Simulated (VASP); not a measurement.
# Na2HgSbBr6: convergence with the SCF threshold and plane-wave cutoff, part 5 of 5

Aim: find how far the SCF threshold and plane-wave cutoff must be pushed for Na2HgSbBr6, and what that costs. The atoms are off their equilibrium sites, so that forces can be compared too. The series runs use PBEsol, on a cell relaxed with PBE. The cell is invented: it takes the structure of a Materials Project entry for Cs2HgSbBr6 (space group 225 there), with some of its atoms replaced by other elements, volume scaled by an estimate. It may not be a known or stable phase.

VASP 6.6.1, plane waves and PAW; the level of theory is named at each step.

Still holding for the runs below: This run has no spin polarisation. Its electron count is odd, so without a moment it is a metal by construction. The k-mesh is coarse for a metal.

So far. Step 17 (Plane-wave cutoff: ENCUT = 420): Against the run before the energy moves by -0.66 meV an atom and the pressure by +0.03 GPa, after 15 cycles in 3.5 min.

### Step 18. Plane-wave cutoff: ENCUT = 520

Level of this step: PBEsol; plane waves and PAW (Hg, Sb, Br, Na_pv); invented cell (VASP).

Contents of INCAR:

```
SYSTEM = Na2HgSbBr6
PREC = Accurate
ENCUT = 520
EDIFF = 1E-06
NELM = 100
ISMEAR = -1
SIGMA = 0.05
LREAL = .FALSE.
ALGO = Normal
GGA = PS
NBANDS = 46
LORBIT = 11
LWAVE = .FALSE.
LCHARG = .FALSE.
KPAR = 4
ISIF = 2
```

Contents of POSCAR:

```
Na2HgSbBr6
1.0
    0.0000000000      5.7165653479      5.7165653479
    5.7165653479      0.0000000000      5.7165653479
    5.7165653479      5.7165653479      0.0000000000
Hg Sb Br Na
1 1 6 2
Direct
    0.4972530000      0.5037360000      0.4994920000
    0.0056920000     -0.0070980000      0.0057850000
    0.7514780000      0.2467890000      0.2446980000
    0.2486050000      0.2443130000      0.7547410000
    0.2438450000      0.7513770000      0.7548550000
    0.2457120000      0.7583100000      0.2408920000
    0.7581910000      0.2381250000      0.7566080000
    0.7515100000      0.7516310000      0.2518470000
    0.7543440000      0.7449200000      0.7531220000
    0.2476620000      0.2475840000      0.2519960000
```

Contents of KPOINTS:

```
Automatic mesh
0
Gamma
4 4 4
0 0 0
```

The projector-augmented-wave data sets are Hg, Sb, Br and Na_pv (PBE family, release 64).

The run is started by

```console
mpirun -np 4 vasp_std
```

The program printed:

```text
[... set-up lines as in an earlier step ...]
 entering main loop
       N       E                     dE             d eps       ncg     rms          rms(c)
DAV:   1     0.608707682507E+03    0.60871E+03   -0.30213E+04  3416   0.136E+03
DAV:   2     0.465018757332E+02   -0.56221E+03   -0.54305E+03  3990   0.305E+02
DAV:   3    -0.253398742449E+02   -0.71842E+02   -0.71019E+02  4000   0.115E+02
DAV:   4    -0.277297929189E+02   -0.23899E+01   -0.23652E+01  3880   0.240E+01
[...]
DAV:  13    -0.263924819801E+02    0.34563E-05   -0.80650E-05  3824   0.363E-02    0.218E-02
DAV:  14    -0.263924806346E+02    0.13455E-05   -0.15517E-05  3536   0.189E-02    0.518E-03
DAV:  15    -0.263924810848E+02   -0.45021E-06   -0.28977E-06  3240   0.758E-03
   1 F= -.26392481E+02 E0= -.26377053E+02  d E =-.308567E-01
```

The job ended after 5 min (4 MPI ranks of AMD EPYC 7R43, shared host; peak memory 3.4 GiB; 20 min of CPU time).

OUTCAR, selected parts (step 18):

```text
  Total       -2.8990056     -1.9287435     -3.1527100     -0.0024426     -0.0353159      0.0044170
  in kB      -12.4315169     -8.2708387    -13.5194520     -0.0104743     -0.1514417      0.0189409
  external PRESSURE =     -11.4072692 kB  Pullay stress =       0.0000000 kB

 POSITION                                       TOTAL-FORCE (eV/Angst)
 -----------------------------------------------------------------------------------
      5.73502      5.69796      5.72222        -0.074774      0.158734     -0.047548
      5.70906      0.06561      5.70853         0.048042     -0.468642      0.012084
      2.80962      5.69471      5.70666        -0.123536      0.021138      0.018073
      5.71116      5.73569      2.81780         0.002946     -0.002449     -0.162293
      8.61047      5.70913      5.68925         0.158874      0.023830     -0.013089
      5.71200      2.78170      5.73956         0.005759      0.140426     -0.006791
      5.68646      8.65945      5.69551        -0.006814      0.072699      0.006878
      5.73645      5.73576      8.59280        -0.011884      0.031246      0.199065
      8.56365      8.61753      8.57064         0.007413      0.020069      0.004956
      2.85588      2.85633      2.83111        -0.006026      0.002949     -0.011336
 -----------------------------------------------------------------------------------
    total drift:                                0.000591      0.000309     -0.000773

  FREE ENERGIE OF THE ION-ELECTRON SYSTEM (eV)
  ---------------------------------------------------
  free  energy   TOTEN  =       -26.3924810848 eV

  energy  without entropy=      -26.3616243363  energy(sigma->0) =      -26.37705271

[... 1 part as in an earlier step ...]

[... 2 further parts left out ...]
[key lines of the parts left out:]
E-fermi :   0.7079
```

Against the run before the energy moves by -0.51 meV an atom and the pressure by +0.06 GPa, after 15 cycles in 5 min.

### Step 19. The plane-wave cutoff series as a table

This step: convergence of PBEsol results with the cutoff; plane waves and PAW; invented cell (VASP 6.6.1).

No new run; the numbers come from the runs before.

Differences are taken from the run with ENCUT = 520. Results of the series, by row:

```
    setting     status  energy less the reference (meV/atom)  pressure (GPa)  largest force difference (meV/Å)  SCF cycles  wall time (s)
ENCUT = 160  converged                                 639.4          -35.04                             34.68          13             40
ENCUT = 190  converged                                 113.6          -11.78                             12.84          14             48
ENCUT = 230  converged                                 13.26          -2.918                              7.07          15             68
ENCUT = 260  converged                                 1.356          -1.469                              1.81          15            118
ENCUT = 300  converged                                0.7949           -1.19                             1.844          15            121
ENCUT = 340  converged                                 1.172          -1.222                              0.79          15            160
ENCUT = 420  converged                                0.5143          -1.196                             1.809          15          211.1
ENCUT = 520  converged                                     0          -1.141                                 0          15          300.1
```

### Step 20. Results

```yaml
scf_threshold_from_which_the_energy_stays_within_10_mev_atom_of_the_reference: EDIFF = 0.01
scf_threshold_from_which_the_energy_stays_within_1_mev_atom_of_the_reference: EDIFF = 0.01
scf_threshold_from_which_the_pressure_stays_within_0p2_gpa_of_the_reference: EDIFF = 0.001
spread_of_the_pressure_over_the_scf_threshold: 0.298 GPa
spread_of_the_energy_over_the_scf_threshold: 0.0747 meV/atom
plane_wave_cutoff_from_which_the_energy_stays_within_10_mev_atom_of_the_reference: ENCUT = 260
plane_wave_cutoff_from_which_the_energy_stays_within_1_mev_atom_of_the_reference: ENCUT = 420
plane_wave_cutoff_from_which_the_pressure_stays_within_0p2_gpa_of_the_reference: ENCUT = 300
spread_of_the_pressure_over_the_plane_wave_cutoff: 33.9 GPa
spread_of_the_energy_over_the_plane_wave_cutoff: 639 meV/atom
```

What this shows: From EDIFF = 0.01 on, the energy stays within 1 meV an atom of the reference, at 46 % of its time. The pressure holds within 0.2 GPa from EDIFF = 0.001 on. The loosest stop saves 10 of 19 cycles and costs -0.1 meV an atom, +0.29 GPa, 14.9 meV/Å in forces. From ENCUT = 420 on, the energy stays within 1 meV an atom of the reference, at 70 % of its time. The pressure holds within 0.2 GPa from ENCUT = 300 on. These cutoffs are 0.6 to 2 times the default of the data sets, about 260 eV; at the default the run is off by +1.4 meV an atom, -0.33 GPa, 1.8 meV/Å in forces, and at 1.3 times by +1.2 meV an atom, -0.08 GPa, 0.8 meV/Å in forces. Energy differences between like cells converge faster than these totals. Differences are taken from the run with ENCUT = 520, which is itself not the exact limit. The runs at ENCUT = 160; ENCUT = 190 are over 30 meV an atom or 2 GPa off and describe the material poorly.

[Lines on the potential files, build, host, timing and source positions are cut from VASP's logs without a mark.]

[Logs are printed without paths, hosts, clocks, repeated set-up lines and the standing remarks that a program may print on its own settings, such as how far it seeks lower states.]

[Hosts, paths, dates, database ids (printed as entryN), source tags and the programs' standing remarks are cut or masked in the printed files.]

[A measured line is paired with the nearest computed mode of its activity, which favours agreement.]

[In band tables of VASP the shares of atoms and orbitals are scaled to a sum of 1 inside the atoms' spheres.]
